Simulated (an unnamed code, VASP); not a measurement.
# Al36CuN36 (start site: Cu_i (void)): VASP beside the unnamed code, part 2 of 2

Wanted: the spread between two codes on one cell, functional and k mesh. Of the first pair: The structure shown is the start of the unnamed-code relaxation below; VASP solves that cell, so the two are compared at the walk's first step.

VASP 6.6.1 and the unnamed code.

So far: Set-up; the unnamed code: relaxation, r2SCAN; VASP: single point, r2SCAN, start cell, pair 1.

## (4) Differences

Known differences besides the potentials themselves: VASP keeps PBE cores, the unnamed code makes them for the functional; fixed occupations in the unnamed code, narrow Gaussian smearing in VASP; the cutoff is 500 eV in the unnamed code and 580 eV in VASP (PREC = Accurate, projectors in real space). Total energies have different zeros and are not compared.

Forces on 10 of the 73 atoms, those with the largest forces and the largest differences (eV/Å; atoms numbered as in POSCAR):

| atom | unnamed code x, y, z | VASP x, y, z |
| --- | --- | --- |
| Al14 | 0.360, -2.496, -0.394 | 0.360, -2.494, -0.391 |
| Al17 | 0.279, -5.501, -4.168 | 0.281, -5.535, -4.180 |
| Al18 | -3.589, -1.384, 2.559 | -3.585, -1.380, 2.556 |
| Al21 | -4.232, 1.910, -2.221 | -4.246, 1.921, -2.220 |
| Al30 | 2.285, -0.733, 2.479 | 2.274, -0.726, 2.471 |
| Al33 | 2.897, 1.219, -1.341 | 2.891, 1.222, -1.338 |
| N53 | 0.987, 0.436, 0.003 | 0.992, 0.390, 0.025 |
| N57 | 0.451, 0.471, 0.052 | 0.405, 0.499, 0.074 |
| N69 | -0.587, 0.348, -0.798 | -0.546, 0.379, -0.789 |
| Cu73 | 1.025, 1.625, 2.891 | 1.043, 1.649, 2.916 |

The forces differ by 10.0 meV/Å r.m.s., which is 0.9 % of the r.m.s. force of 1.080 eV/Å (both taken over all components). The cell carries a charge of +1 e against a uniform background, so its pressure also hangs on how the neutralising background is counted, and in a defect's cell a gap may be the spacing between its levels.

## (5) the unnamed code: relaxation, r2SCAN

This run makes the geometry at which the two programs are then compared.

The structure compared here is the end of the unnamed-code relaxation.

This is the run of step 2 again, met here at its other cell.

## (6) VASP: single point, r2SCAN, relaxed atoms in a fixed cell, pair 2

The same cell, functional and mesh now go to VASP, with its own data sets.

Contents of INCAR:

```
SYSTEM = Al36CuN36
PREC = Accurate
ENCUT = 580
EDIFF = 1E-06
NELM = 120
ISMEAR = 0
SIGMA = 0.01
LREAL = Auto
ALGO = Normal
METAGGA = R2SCAN
LASPH = .TRUE.
NELECT = 298
NBANDS = 200
LORBIT = 11
LWAVE = .FALSE.
LCHARG = .FALSE.
ISIF = 2
ISYM = 0
GGA_COMPAT = .FALSE.
EFERMI = MIDGAP
LMIXTAU = .TRUE.
NCORE = 2
```

Contents of POSCAR:

```
Al36CuN36
1.0
    9.3195655422      0.0000000883      0.0000000000
   -4.6597828476      8.0709804676      0.0000000000
    0.0000000000      0.0000000000      9.9564777200
Al N Cu
36 36 1
Direct
    0.2224892398      0.1111028875      0.2487938229
    0.1115819029      0.2220154475      0.4994111149
    0.2222901170      0.1113008770      0.7488197195
    0.1115213354      0.2220872231      0.9997041746
    0.2216489911      0.4439890661      0.2486573336
    0.1114990572      0.5558426666      0.4994010157
    0.2202064117      0.4432341831      0.7515883442
    0.1115028035      0.5558101078      0.9997027059
    0.2224941305      0.7776768782      0.2487763652
    0.1148485688      0.8905439720      0.5001135197
    0.2223141909      0.7772238761      0.7488124171
    0.1134852160      0.8899278327      0.9962412305
    0.5559046806      0.1110942968      0.2487828036
    0.4430431583      0.2187570857      0.5001304584
    0.5563608948      0.1112717453      0.7488064593
    0.4436872078      0.2201260623      0.9962458674
    0.5505785843      0.4340529539      0.2393950677
    0.4312096224      0.5486376772      0.5076458099
    0.5551463278      0.4430294887      0.7507675774
    0.4439393581      0.5551579316      0.9973738828
    0.5507455355      0.7828625587      0.2393955456
    0.4431501008      0.8904339537      0.5000349744
    0.5552103559      0.7784012030      0.7507101978
    0.4437043752      0.8899123810      0.9962717162
    0.8896095879      0.1119435579      0.2486602354
    0.7777476763      0.2220936930      0.4993989781
    0.8903608949      0.1133870846      0.7515979860
    0.7777958058      0.2220990271      0.9997104350
    0.8895536009      0.4440284305      0.2486346296
    0.7846290756      0.5489338822      0.5076247088
    0.8902922685      0.4432719050      0.7515672074
    0.7784298562      0.5551866501      0.9974093008
    0.8995853144      0.7830285958      0.2393756765
    0.7849742267      0.9024483939      0.5076555013
    0.8905639249      0.7784484681      0.7507544828
    0.7784588075      0.8896674439      0.9973627234
    0.2224078718      0.1111791356      0.4393766634
    0.1117846054      0.2218087247      0.1901943864
    0.2219833053      0.1116241827      0.9385103814
    0.1114244859      0.2221508213      0.6896248496
    0.2192585204      0.4430340020      0.4393756509
    0.1117531090      0.5558095538      0.1902060896
    0.2214146846      0.4441226806      0.9407885245
    0.1113820702      0.5550283180      0.6896197999
    0.2224364445      0.7779462908      0.4393439996
    0.1166794813      0.8912922629      0.1865192853
    0.2220002168      0.7771862634      0.9385053721
    0.1117706097      0.8887567641      0.6898683889
    0.5556392813      0.1111804933      0.4393496649
    0.4422910921      0.2169219635      0.1865308941
    0.5564225191      0.1116130667      0.9385001147
    0.4448206506      0.2218221355      0.6898789994
    0.5518962262      0.4379653458      0.4405111114
    0.4440392679      0.5549026595      0.1883914428
    0.5553598557      0.4439770514      0.9407509347
    0.4436902125      0.5547159436      0.6935798906
    0.5526286895      0.7810409634      0.4406194234
    0.4423771203      0.8911895186      0.1865701703
    0.5553833383      0.7782300365      0.9407393719
    0.4448265920      0.8887281886      0.6897971559
    0.8905957541      0.1143902138      0.4393714224
    0.7777605178      0.2218078041      0.1902184583
    0.8894901220      0.1121950404      0.9407948179
    0.7785368390      0.2221761114      0.6896181014
    0.8904228367      0.4431873015      0.4393625768
    0.7786093836      0.5549683489      0.1883636621
    0.8894539250      0.4441683752      0.9407495230
    0.7787618542      0.5547921350      0.6935443086
    0.8956568148      0.7817268210      0.4404953414
    0.7786795642      0.8895170117      0.1883952381
    0.8896448532      0.7782532092      0.9407453168
    0.7788721997      0.8898999307      0.6935960368
    0.6669974562      0.6666577913      0.3776834883
```

Contents of KPOINTS:

```
Points of the shifted mesh
1
Reciprocal
 0.2500000000  0.2500000000  0.2500000000 1
```

PAW data sets: Al, N and Cu (PBE family, release 64).

On the command line:

```console
mpirun -np 8 vasp_std
```

Numbers of over 12 decimals in the logs are rounded to 6 here.

Log:

```text
[banner, memory and clock lines left out]
running    8 mpi-ranks, on    1 nodes
[...]
[... a notice as in an earlier step ...]

 LDA part: xc-table for (None), standard interpolation
 POSCAR, INCAR and KPOINTS ok, starting setup
[...]
entering main loop
       N       E                     dE             d eps       ncg     rms          rms(c)
DAV:   1     0.177558952151E+04    0.17756E+04   -0.14669E+05   400   0.156E+03
DAV:   2    -0.578623537362E+03   -0.23542E+04   -0.21690E+04   488   0.354E+02
DAV:   3    -0.850867179631E+03   -0.27224E+03   -0.26721E+03   488   0.135E+02
DAV:   4    -0.863767884774E+03   -0.12901E+02   -0.12849E+02   632   0.350E+01
DAV:   5    -0.863876204916E+03   -0.10832E+00   -0.10799E+00   456   0.264E+00BRMIX: very serious problems
 the old and the new charge density differ
 old charge density:   299.00000 new  298.00000
    0.541E+01
DAV:   6    -0.735271429891E+03    0.12860E+03   -0.32882E+02   608   0.603E+01    0.251E+01
DAV:   7    -0.706778416351E+03    0.28493E+02   -0.42316E+01   624   0.772E+01    0.148E+01
DAV:   8    -0.708699167055E+03   -0.19208E+01   -0.11030E+01   656   0.276E+01    0.841E+00
DAV:   9    -0.703846997949E+03    0.48522E+01   -0.49762E+00   608   0.213E+01    0.103E+00
[...]
DAV:  21    -0.707261946785E+03   -0.11049E-03   -0.46691E-05   536   0.258E-02    0.189E-02
DAV:  22    -0.707262052772E+03   -0.10599E-03   -0.33633E-05   544   0.295E-02    0.187E-02
DAV:  23    -0.707262052842E+03   -0.69704E-07   -0.35293E-06   416   0.583E-03
   1 F= -.70726205E+03 E0= -.70726205E+03  d E =0.000000E+00
```

OUTCAR, selected parts (step 6):

```text
  FREE ENERGIE OF THE ION-ELECTRON SYSTEM (eV)
  ---------------------------------------------------
  free  energy   TOTEN  =      -707.2620528420 eV

  energy  without entropy=     -707.2620528420  energy(sigma->0) =     -707.26205284
```

The run ends at a pressure of 0.44 GPa, with forces up to 0.056 eV/Å.

## (7) Differences

Compared:

| quantity | unnamed code | VASP | difference |
| --- | --- | --- | --- |
| gap on the k mesh (eV) | 4.799 | 4.800 | -0.001 |

The largest component of a force difference here is 48 meV/Å. A gap on the mesh is an upper bound, since the band edges may lie between its points. The cell carries a charge of +1 e against a uniform background, so its pressure also hangs on how the neutralising background is counted, and in a defect's cell a gap may be the spacing between its levels.

## (8) VASP: single point, r2SCAN, pair 3

With cell and atoms fixed, the geometry can't cause a difference; cores, projectors, grids and the points listed under the comparison can.

Changes to INCAR since step 6:

```diff
@@ -5,3 +5,3 @@
 NELM = 120
-ISMEAR = 0
+ISMEAR = -1
 SIGMA = 0.01
@@ -21,2 +21,2 @@
 LMIXTAU = .TRUE.
-NCORE = 2
+KPAR = 4
```

Changes to POSCAR since step 6:

```diff
@@ -2,5 +2,5 @@
 1.0
-    9.3195655422      0.0000000883      0.0000000000
-   -4.6597828476      8.0709804676      0.0000000000
-    0.0000000000      0.0000000000      9.9564777200
+    9.3195655359      0.0000000860      0.0000000000
+   -4.6597828424      8.0709804634      0.0000000000
+    0.0000000000      0.0000000000      9.9564777190
 Al N Cu
```

Contents of KPOINTS:

```
Points of the shifted mesh
8
Reciprocal
 0.2500000000  0.2500000000  0.2500000000 1
 0.2500000000  0.2500000000  0.7500000000 1
 0.2500000000  0.7500000000  0.2500000000 1
 0.2500000000  0.7500000000  0.7500000000 1
 0.7500000000  0.2500000000  0.2500000000 1
 0.7500000000  0.2500000000  0.7500000000 1
 0.7500000000  0.7500000000  0.2500000000 1
 0.7500000000  0.7500000000  0.7500000000 1
```

On the command line:

```console
mpirun -np 8 vasp_std
```

Log:

```text
[banner, memory and clock lines left out]
running    8 mpi-ranks, on    1 nodes
[...]
|                                                                             |
|           W    W    AA    RRRRR   N    N  II  N    N   GGGG   !!!           |
|           W    W   A  A   R    R  NN   N  II  NN   N  G    G  !!!           |
|           W    W  A    A  R    R  N N  N  II  N N  N  G       !!!           |
|           W WW W  AAAAAA  RRRRR   N  N N  II  N  N N  G  GGG   !            |
|           WW  WW  A    A  R   R   N   NN  II  N   NN  G    G                |
|           W    W  A    A  R    R  N    N  II  N    N   GGGG   !!!           |
|                                                                             |
|     For optimal performance we recommend to set                             |
|       NCORE = 2 up to number-of-cores-per-socket                            |
|     NCORE specifies how many cores store one orbital (NPAR=cpu/NCORE).      |
|     This setting can greatly improve the performance of VASP for DFT.       |
[...]
DAV:   5    -0.863453464832E+03   -0.19561E+00   -0.19519E+00  3856   0.349E+00BRMIX: very serious problems
 the old and the new charge density differ
 old charge density:   299.00000 new  298.00000
BRMIX: very serious problems
 the old and the new charge density differ
 old charge density:   299.00000 new  298.00000
BRMIX: very serious problems
 the old and the new charge density differ
 old charge density:   299.00000 new  298.00000
BRMIX: very serious problems
 the old and the new charge density differ
 old charge density:   299.00000 new  298.00000
    0.543E+01
DAV:   6    -0.734204458912E+03    0.12925E+03   -0.33150E+02  4808   0.604E+01    0.250E+01
DAV:   7    -0.705691895384E+03    0.28513E+02   -0.42961E+01  5064   0.762E+01    0.149E+01
DAV:   8    -0.706966569592E+03   -0.12747E+01   -0.11029E+01  5152   0.278E+01    0.848E+00
DAV:   9    -0.702766921562E+03    0.41996E+01   -0.50572E+00  4880   0.213E+01    0.103E+00
[...]
DAV:  21    -0.706262659185E+03   -0.27378E-03   -0.67319E-05  4352   0.540E-02    0.342E-02
DAV:  22    -0.706262669752E+03   -0.10566E-04   -0.14056E-05  4864   0.159E-02    0.260E-02
DAV:  23    -0.706262669187E+03    0.56488E-06   -0.79814E-07  2064   0.271E-03
   1 F= -.70626267E+03 E0= -.70626267E+03  d E =0.000000E+00
```

Hardware: 8 MPI ranks of Intel Xeon 6975P-C (Granite Rapids), shared host.

Parts of OUTCAR (step 8):

```text
  FREE ENERGIE OF THE ION-ELECTRON SYSTEM (eV)
  ---------------------------------------------------
  free  energy   TOTEN  =      -706.2626691868 eV

  energy  without entropy=     -706.2626691868  energy(sigma->0) =     -706.26266919
```

The gap is read on the k-mesh alone, so it is an upper bound where the band edges lie off the mesh.

## (9) the unnamed code: single point, r2SCAN, pair 3

The same cell, functional, mesh and smearing now go to the unnamed code.

The cell is taken from a series of runs on this material, whose earlier steps may have relaxed, scaled, displaced or heated it; both programs get it as it stands.

Contents of input.yaml:

```yaml
crystal:
  checkpoint: "../qp1.relax.run"
  host: checkpoint
total_charge: 1
basis:
  ecutwfc: 500
  xc_grid: 2
hamiltonian:
  xc: r2scan
  pseudopotentials: { kind: paw, paw: { folder: soft_1 } }
kpoints:
  mp_grid: { grid: [2, 2, 2], shift: [0.5, 0.5, 0.5] }
scf:
  occupations: { method: fermi_dirac, width: 0.01 }
  max_iter: 60
output:
  forces: true
  eigenvalues: true
  charged_corrections:
    epsilon: [4.49, 4.49, 4.72]
    static_epsilon: [8.15, 8.15, 9.65]
    defect_position: [0.666667, 0.666667, 0.345]
  eigenstates: { localisation: true }
  populations: true
  band_densities: [{ bands: [v1, v1] }, { bands: [c1, c1] }]
  write_density: true
  write_potential: true
  volumetric_format: npy
  elf: true
checkpoint:
  read: "../qp1.relax.run"
  write: "../qp1.point.run"
  compress: false
  write_wavefunctions: false
  write_every: 100000
```

On the command line:

```console
dft run input.yaml --threads 4 --pin off --max-ram 7536MiB --backend cpu --events-out ev --progress --plain --runs-dir out
```

Log:

```text
crystal.checkpoint: the structure is that of <dir>, a `relax` run, at its step 6: its result, under r2scan at a charge of 1 e; 73 atoms read, 0 with a starting moment; crystal.structure_sha256 for this input is
[...]
Crystal: 73 atoms, lattice volume = 748.907 Å³
Basis set: ecut = 500 eV, 18913 PW (Γ), exchange–correlation on 144×144×150 points (8 copies of the dense FFT grid, shifted against one another)
[...]
6      N      6.0661
     7      N      6.0612
[...]
69     Al      1.8564
    70      N      6.0638
    71      N      6.0657
    72     Cu     18.0884
  spilling = 0.008171 (of n_electrons = 306.000000)
--- Band densities, each state counted as filled ---
  window                                       electrons  max residual (eV)  cut levels
  bands: [v1, v1]                               2.000000             3.4e-9           0
  bands: [c1, c1]                               2.000000             9.3e-5           0
[key lines of the parts left out:]
SCF converged after 7 iterations
Free energy (F): -40061.119655 eV
Fermi energy:    10.114875 eV
```

Run time: 92 s. Hardware: 4 threads of Arm Neoverse V1, shared host; peak memory 4.1 GiB.

## (10) Differences

The two programs side by side:

| quantity | unnamed code | VASP | difference |
| --- | --- | --- | --- |
| gap on the k mesh (eV) | 4.615 | 4.628 | -0.013 |

Forces on 8 of the 73 atoms, those with the largest forces and the largest differences (eV/Å; atoms numbered as in POSCAR):

| atom | unnamed code x, y, z | VASP x, y, z |
| --- | --- | --- |
| Al10 | -0.040, 0.016, -0.027 | -0.046, 0.014, -0.030 |
| Al14 | -0.034, 0.026, -0.029 | -0.035, 0.030, -0.033 |
| N42 | -0.041, 0.026, 0.025 | -0.041, 0.026, 0.022 |
| N53 | 0.069, -0.010, 0.040 | 0.070, -0.058, 0.055 |
| N57 | 0.024, -0.017, 0.021 | -0.016, 0.007, 0.035 |
| N58 | -0.038, 0.025, 0.019 | -0.047, 0.030, 0.021 |
| N66 | -0.047, 0.030, 0.029 | -0.046, 0.028, 0.028 |
| N69 | 0.043, -0.056, 0.043 | 0.084, -0.033, 0.056 |

The forces differ by 6.9 meV/Å r.m.s., which is 24.6 % of the r.m.s. force of 0.028 eV/Å (both taken over all components). A gap on the mesh is an upper bound, since the band edges may lie between its points. VASP's last cycles still show a density residual of 3e-03, so its state may not be settled. The cell carries a charge of +1 e against a uniform background, so its pressure also hangs on how the neutralising background is counted, and in a defect's cell a gap may be the spacing between its levels.

## (11) What came out

```yaml
r_m_s_force_difference_single_point_r2scan_start_cell_pair_1: 0.93 % of the r.m.s. force
difference_in_gap_on_the_k_mesh_single_point_r2scan_relaxed_atoms_in_a_fixed_cell_pair_2: -0.0011 eV
r_m_s_force_difference_single_point_r2scan_relaxed_atoms_in_a_fixed_cell_pair_2: 6.9 meV/Å
difference_in_gap_on_the_k_mesh_single_point_r2scan_pair_3: -0.013 eV
r_m_s_force_difference_single_point_r2scan_pair_3: 6.9 meV/Å
```

In words: The r.m.s. force difference is 6.9 meV/Å (single point, r2SCAN, pair 3), within the 12 meV/Å picked in this series as the mark of a large difference. The data sets hold unlike numbers of valence electrons (306 in the unnamed code and 298 in VASP), so part of the differences may come from the potentials. How closely two codes agree says nothing of how well the functional describes the real material.

[Lines on the potential files, build, host, timing and source positions are cut from VASP's logs without a mark.]

[Logs are printed without paths, hosts, clocks, repeated set-up lines and the standing remarks that a program may print on its own settings, such as how far it seeks lower states.]

[Hosts, paths, dates, database ids (printed as entryN), source tags and the programs' standing remarks are cut or masked in the printed files.]

[VASP runs that did not converge can be left out without a line of their own.]
